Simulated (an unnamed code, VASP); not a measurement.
**FeO (Wuestite): VASP beside the unnamed code**

One calculation is typed for both programs; each brings its own data sets and cutoff. How far apart do they land?

Main program and level: unnamed code; plane waves, with VASP 6.6.1 beside it; relaxation of cell and atoms at PBE, DFT+U.

The database entry behind the starting cell differs from later determinations by our own check (inexact against later determinations), so it need not match the best structure at ambient conditions.

## 1. Set-up

Symmetry: Fm-3m, No. 225, cubic system. The conventional cell has a = 4.311 Å, b = 4.311 Å, c = 4.311 Å, α = 90.00°, β = 90.00°, γ = 90.00°. Nearest to Fe lie 6 O at 2.16 Å. O has 6 Fe at 2.16 Å nearest. Farther neighbours and most contacts between anions are not listed.

## 2. VASP: relaxation of cell and atoms, PBE, DFT+U

The relaxed volume is the usual yardstick between codes: its relative difference is about their pressure difference at one cell divided by the bulk modulus.

Lines of VASP's logs that name or quote its potential files are left out.

INCAR reads:

```
SYSTEM = FeO
PREC = Accurate
ENCUT = 520
EDIFF = 1E-07
NELM = 100
ISMEAR = 1
SIGMA = 0.15
LREAL = .FALSE.
ALGO = Normal
GGA = PE
NBANDS = 14
ISPIN = 2
MAGMOM = 3 0
LDAU = .TRUE.
LDAUTYPE = 2
LDAUL = 2 -1
LDAUU = 5.3 0
LDAUJ = 0 0
LDAUPRINT = 1
LASPH = .TRUE.
LMAXMIX = 4
LORBIT = 11
LWAVE = .FALSE.
LCHARG = .FALSE.
KPAR = 2
IBRION = 2
NSW = 50
ISIF = 3
EDIFFG = -0.002
```

POSCAR reads:

```
FeO
1.0
    0.0000000000      2.1554000000      2.1554000000
    2.1554000000      0.0000000000      2.1554000000
    2.1554000000      2.1554000000      0.0000000000
Fe O
1 1
Direct
    0.0000000000      0.0000000000      0.0000000000
    0.5000000000      0.5000000000      0.5000000000
```

KPOINTS reads:

```
Automatic mesh
0
Gamma
18 18 18
0 0 0
```

PAW data sets: Fe and O (PBE family, release 64).

The run is started by

```bash
$ mpirun -np 2 vasp_std
```

Numbers of over 12 decimals in the logs are rounded to 6 here.

The log of the run:

```text
[banner, memory and clock lines left out]
running    2 mpi-ranks, on    1 nodes
 distrk:  each k-point on    1 cores,    2 groups
 distr:  one band on    1 cores,    1 groups

 POSCAR found type information on POSCAR FeO
 POSCAR found :  2 types and       2 ions
 LDA part: xc-table for (Slater+PW92), standard interpolation
 POSCAR, INCAR and KPOINTS ok, starting setup
 FFT: planning ... GRIDC
 FFT: planning ... GRID_SOFT
 FFT: planning ... GRID
 WAVECAR not read
 entering main loop
       N       E                     dE             d eps       ncg     rms          rms(c)
DAV:   1     0.789250150499E+02    0.78925E+02   -0.71100E+03 11366   0.117E+03
DAV:   2    -0.875459117646E+01   -0.87680E+02   -0.74901E+02 11928   0.238E+02
DAV:   3    -0.140520799124E+02   -0.52975E+01   -0.52349E+01 12234   0.687E+01
DAV:   4    -0.140972464050E+02   -0.45166E-01   -0.45156E-01 12114   0.616E+00
DAV:   5    -0.140976667782E+02   -0.42037E-03   -0.42037E-03 12540   0.613E-01    0.189E+01
DAV:   6    -0.123280152892E+02    0.17697E+01   -0.16447E+01 14158   0.761E+01    0.246E+01
DAV:   7    -0.124044812262E+02   -0.76466E-01   -0.14233E+00 11986   0.264E+01    0.120E+01
DAV:   8    -0.123967611766E+02    0.77200E-02   -0.19414E-01 13840   0.495E+00    0.644E+00
DAV:   9    -0.123850675975E+02    0.11694E-01   -0.17642E-02 11850   0.175E+00    0.818E-01
DAV:  10    -0.123853637718E+02   -0.29617E-03   -0.55260E-03 14298   0.946E-01    0.141E-01
DAV:  11    -0.123855217761E+02   -0.15800E-03   -0.40695E-04 13134   0.262E-01    0.786E-02
DAV:  12    -0.123855797053E+02   -0.57929E-04   -0.22891E-05 13086   0.770E-02    0.383E-02
DAV:  13    -0.123856019515E+02   -0.22246E-04   -0.15285E-05 13132   0.473E-02    0.612E-03
DAV:  14    -0.123856022583E+02   -0.30674E-06   -0.15356E-06 11898   0.142E-02    0.579E-03
DAV:  15    -0.123856025376E+02   -0.27926E-06   -0.15009E-07  9856   0.451E-03    0.920E-04
DAV:  16    -0.123856025549E+02   -0.17317E-07   -0.27478E-08  6066   0.190E-03
   1 F= -.12385603E+02 E0= -.12385763E+02  d E =-.123856E+02  mag=     4.0052
 curvature:   0.00 expect dE= 0.000E+00 dE for cont linesearch  0.000E+00
 trial: gam= 0.00000 g(F)=  0.144E-59 g(S)=  0.769E-03 ort = 0.000E+00 (trialstep = 0.100E+01)
 search vector abs. value=  0.769E-03
 bond charge predicted
       N       E                     dE             d eps       ncg     rms          rms(c)
DAV:   1    -0.123905153313E+02   -0.49128E-02   -0.90757E-02 11886   0.474E+00    0.563E-01
DAV:   2    -0.123859084025E+02    0.46069E-02   -0.91884E-03 12798   0.122E+00    0.286E-01
DAV:   3    -0.123858269851E+02    0.81417E-04   -0.11292E-03 13756   0.722E-01    0.215E-01
DAV:   4    -0.123857759240E+02    0.51061E-04   -0.91972E-05 11598   0.173E-01    0.107E-01
DAV:   5    -0.123857580805E+02    0.17843E-04   -0.10143E-05 12260   0.451E-02    0.665E-02
DAV:   6    -0.123857538699E+02    0.42106E-05   -0.59321E-06 12530   0.281E-02    0.454E-03
DAV:   7    -0.123857539706E+02   -0.10075E-06   -0.26751E-07 11556   0.594E-03    0.238E-03
DAV:   8    -0.123857539541E+02    0.16487E-07   -0.47692E-08  6024   0.306E-03
   2 F= -.12385754E+02 E0= -.12385911E+02  d E =-.151399E-03  mag=     4.0050
 trial-energy change:   -0.000151  1 .order   -0.000148   -0.000769    0.000474
 step:   0.6230(harm=  0.6187)  dis= 0.00000  next Energy=   -12.385843 (dE=-0.241E-03)
 bond charge predicted
       N       E                     dE             d eps       ncg     rms          rms(c)
DAV:   1    -0.123865222132E+02   -0.76824E-03   -0.12921E-02 11862   0.180E+00    0.212E-01
DAV:   2    -0.123858635092E+02    0.65870E-03   -0.13101E-03 12750   0.460E-01    0.108E-01
DAV:   3    -0.123858534533E+02    0.10056E-04   -0.16212E-04 13756   0.275E-01    0.821E-02
DAV:   4    -0.123858467065E+02    0.67468E-05   -0.13148E-05 11672   0.656E-02    0.409E-02
DAV:   5    -0.123858438180E+02    0.28885E-05   -0.14603E-06 12190   0.170E-02    0.254E-02
DAV:   6    -0.123858434900E+02    0.32797E-06   -0.85622E-07 12220   0.107E-02    0.171E-03
DAV:   7    -0.123858435610E+02   -0.70951E-07   -0.35143E-08  5826   0.234E-03
   3 F= -.12385844E+02 E0= -.12386002E+02  d E =-.241006E-03  mag=     4.0051
 curvature:  -0.31 expect dE=-0.259E-07 dE for cont linesearch -0.259E-07
 trial: gam= 0.00000 g(F)=  0.237E-59 g(S)=  0.838E-07 ort =-0.803E-05 (trialstep = 0.925E+00)
 search vector abs. value=  0.839E-07
 reached required accuracy - stopping structural energy minimisation
```

Hardware: 2 MPI ranks of AMD EPYC 7R43 (Zen 3), shared host.

From OUTCAR (step 2):

```text
ion  position               nearest neighbor table
   1  0.000  0.000  0.000-   2 2.16   2 2.16   2 2.16   2 2.16   2 2.16   2 2.16
   2  0.500  0.500  0.500-   1 2.16   1 2.16   1 2.16   1 2.16   1 2.16   1 2.16

  LATTYP: Found a face centered cubic cell.
 ALAT       =     4.3108000000

 Subroutine GETGRP returns: Found 48 space group operations
 (whereof 48 operations were pure point group operations)

The static configuration has the point symmetry O_h .

 Found    195 irreducible k-points:

   k-points           NKPTS =    195   k-points in BZ     NKDIM =    195   number of bands    NBANDS=     14

   dimension x,y,z NGX =    24 NGY =   24 NGZ =   24
   dimension x,y,z NGXF=    48 NGYF=   48 NGZF=   48

   ENCUT  =  520.0 eV  38.22 Ry    6.18 a.u.   5.67  5.67  5.67*2*pi/ulx,y,z

   NELECT =      14.0000    total number of electrons

 k-points in reciprocal lattice and weights: Automatic mesh
   0.00000000  0.00000000  0.00000000       0.000
   0.05555556  0.00000000  0.00000000       0.001
   0.11111111  0.00000000  0.00000000       0.001
   0.16666667  0.00000000  0.00000000       0.001
   0.22222222  0.00000000  0.00000000       0.001
   0.27777778  0.00000000  0.00000000       0.001
   0.33333333  0.00000000  0.00000000       0.001
   0.38888889  0.00000000  0.00000000       0.001
   0.44444444  0.00000000  0.00000000       0.001
[...]
-0.27777778  0.44444444  0.22222222       0.004
  -0.27777778  0.50000000  0.22222222       0.002

atom =   1  type =  1  l = 2

 onsite density matrix

spin component  1

  0.9735 -0.0000 -0.0000 -0.0000 -0.0000
 -0.0000  0.9735 -0.0000  0.0000  0.0000
 -0.0000 -0.0000  1.0248 -0.0000  0.0000
 -0.0000  0.0000 -0.0000  0.9735 -0.0000
 -0.0000  0.0000  0.0000 -0.0000  1.0248

spin component  2

  0.3115  0.0000  0.0000 -0.0000  0.0000
  0.0000  0.3115  0.0000 -0.0000 -0.0000
  0.0000  0.0000  0.1008 -0.0000  0.0000
 -0.0000 -0.0000 -0.0000  0.3115  0.0000
  0.0000 -0.0000  0.0000  0.0000  0.1008

 occupancies and eigenvectors

  o =  0.1008  v =  0.0000  0.0000  0.0000  0.0000  0.0000  0.0000 -0.0000 -0.9997  0.0000  0.0249      0.0000  0.0000  0.0000  0.0000  0.0000  0.0000  0.0000  0.0000  0.0000  0.0000
  o =  0.1008  v =  0.0000  0.0000  0.0000  0.0000  0.0000  0.0000  0.0000  0.0249 -0.0000  0.9997      0.0000  0.0000  0.0000  0.0000  0.0000  0.0000  0.0000  0.0000  0.0000  0.0000
  o =  0.3115  v =  0.0000  0.0000  0.0000  0.0000  0.0000  0.0000  0.4280 -0.0000 -0.9038 -0.0000      0.0000  0.0000  0.0000  0.0000  0.0000  0.0000  0.0000  0.0000  0.0000  0.0000
  o =  0.3115  v =  0.0000  0.0000  0.0000  0.0000  0.0000  0.0000  0.9038 -0.0000  0.4280  0.0000      0.0000  0.0000  0.0000  0.0000  0.0000  0.0000  0.0000  0.0000  0.0000  0.0000
  o =  0.3115  v =  0.0000  0.0000  0.0000  0.0000  0.0000  1.0000  0.0000  0.0000  0.0000  0.0000      0.0000  0.0000  0.0000  0.0000  0.0000  0.0000  0.0000  0.0000  0.0000  0.0000
  o =  0.9735  v =  1.0000  0.0000  0.0000  0.0000  0.0000  0.0000  0.0000  0.0000  0.0000  0.0000      0.0000  0.0000  0.0000  0.0000  0.0000  0.0000  0.0000  0.0000  0.0000  0.0000
  o =  0.9735  v =  0.0000 -0.9198 -0.0000 -0.3923 -0.0000  0.0000  0.0000  0.0000  0.0000  0.0000      0.0000  0.0000  0.0000  0.0000  0.0000  0.0000  0.0000  0.0000  0.0000  0.0000
  o =  0.9735  v =  0.0000 -0.3923  0.0000  0.9198  0.0000  0.0000  0.0000  0.0000  0.0000  0.0000      0.0000  0.0000  0.0000  0.0000  0.0000  0.0000  0.0000  0.0000  0.0000  0.0000
  o =  1.0248  v =  0.0000 -0.0000  0.9999 -0.0000  0.0148  0.0000  0.0000  0.0000  0.0000  0.0000      0.0000  0.0000  0.0000  0.0000  0.0000  0.0000  0.0000  0.0000  0.0000  0.0000
  o =  1.0248  v =  0.0000  0.0000  0.0148  0.0000 -0.9999  0.0000  0.0000  0.0000  0.0000  0.0000      0.0000  0.0000  0.0000  0.0000  0.0000  0.0000  0.0000  0.0000  0.0000  0.0000

 average (electrostatic) potential at core
       1 -44.4838       2 -69.9718

 E-fermi :   6.9263

 spin component 1
 k-point     1 :       0.0000    0.0000    0.0000
  band No.  band energies     occupation
    ...
      6      -0.3375      1.00000
      7       2.7402      1.00000
      8       2.7402      1.00000
      9       2.7402      1.00000
     10       6.4699      1.00007
     11      21.4607      0.00000
     12      21.4607      0.00000
     13      21.4607      0.00000
     14      21.8687      0.00000

 k-point     2 :       0.0556    0.0000    0.0000
  band No.  band energies     occupation
    ...
      6      -0.3261      1.00000
      7       2.5527      1.00000
      8       2.8251      1.00000
      9       2.8251      1.00000
     10       6.7166      1.03186
     11      20.3145      0.00000
     12      21.4598      0.00000
     13      21.4598      0.00000
     14      22.9737      0.00000

 k-point     3 :       0.1111    0.0000    0.0000
  band No.  band energies     occupation
    ...
      5      -0.2758      1.00000
      6      -0.2758      1.00000
      7       2.1457      1.00000
      8       3.0505      1.00000
      9       3.0505      1.00000
     10       7.3187     -0.00068
     11      19.0455      0.00000
     12      21.4094      0.00000
     13      21.4094      0.00000
     14      23.9705      0.00000

 k-point     4 :       0.1667    0.0000    0.0000
  band No.  band energies     occupation
    ...
      5      -0.1894      1.00000
      6      -0.1894      1.00000
      7       1.7652      1.00000
      8       3.3562      1.00000
      9       3.3562      1.00000
     10       8.0658     -0.00000
     11      17.8724      0.00000
     12      21.1860      0.00000
     13      21.1860      0.00000
     14      24.4301      0.00000

 k-point     5 :       0.2222    0.0000    0.0000
  band No.  band energies     occupation
    ...
      5      -0.0796      1.00000
      6      -0.0796      1.00000
      7       1.5416      1.00000
      8       3.6877      1.00000
      9       3.6877      1.00000
     10       8.8203     -0.00000
     11      16.8353      0.00000
     12      20.7328      0.00000
     13      20.7328      0.00000
     14      24.5097      0.00000

 k-point     6 :       0.2778    0.0000    0.0000
  band No.  band energies     occupation
    ...
      5       0.0399      1.00000
      6       0.0399      1.00000
      7       1.4723      1.00000
      8       4.0051      1.00000
      9       4.0051      1.00000
     10       9.4870     -0.00000
     11      15.9800      0.00000
     12      20.1655      0.00000
     13      20.1655      0.00000
     14      24.4728      0.00000

  Total        0.0010760      0.0010760      0.0010760      0.0000000      0.0000000      0.0000000
  in kB        0.0864852      0.0864852      0.0864852      0.0000000      0.0000000      0.0000000
  external PRESSURE =       0.0864852 kB  Pullay stress =       0.0000000 kB

  energy-cutoff  :      520.00
  volume of cell :       19.93
      direct lattice vectors                 reciprocal lattice vectors
     0.000000000  2.152060088  2.152060088    -0.232335520  0.232335520  0.232335520
     2.152060088  0.000000000  2.152060088     0.232335520 -0.232335520  0.232335520
     2.152060088  2.152060088  0.000000000     0.232335520  0.232335520 -0.232335520

 POSITION                                       TOTAL-FORCE (eV/Angst)
 -----------------------------------------------------------------------------------
      0.00000      0.00000      0.00000        -0.000000     -0.000000      0.000000
      2.15206      2.15206      2.15206         0.000000      0.000000     -0.000000
 -----------------------------------------------------------------------------------
    total drift:                                0.000000     -0.000000      0.000000

  FREE ENERGIE OF THE ION-ELECTRON SYSTEM (eV)
  ---------------------------------------------------
  free  energy   TOTEN  =       -12.3858435610 eV

  energy  without entropy=      -12.3863195154  energy(sigma->0) =      -12.38600221

 reached required accuracy - stopping structural energy minimisation

 total charge
# of ion       s       p       d       tot
------------------------------------------
    1        0.296   0.372   6.082   6.750
    2        1.552   3.467   0.000   5.019
--------------------------------------------------
tot          1.848   3.839   6.082  11.769

 magnetization (x)
# of ion       s       p       d       tot
------------------------------------------
    1        0.026   0.020   3.828   3.874
    2        0.020   0.160   0.000   0.180
--------------------------------------------------
tot          0.046   0.180   3.828   4.054

[... 6 further parts left out ...]
```

CONTCAR:

```
FeO
   1.00000000000000
     0.0000000000000000    2.1520600882586849    2.1520600882586849
     2.1520600882586849    0.0000000000000000    2.1520600882586849
     2.1520600882586849    2.1520600882586849    0.0000000000000000
  Fe              O
     1     1
Direct
     0.0000000000000000    0.0000000000000000    0.0000000000000000
     0.5000000000000000    0.5000000000000000    0.5000000000000000
```

The run keeps the 48 symmetry operations of its start, so it cannot find a distortion of lower symmetry.

(Continued in part 2 of 2.)

[Lines on the potential files, build, host, timing and source positions are cut from VASP's logs without a mark.]

[Logs are printed without paths, hosts, clocks, repeated set-up lines and the standing remarks that a program may print on its own settings, such as how far it seeks lower states.]

[Hosts, paths, dates, database ids (printed as entryN), source tags and the programs' standing remarks are cut or masked in the printed files.]
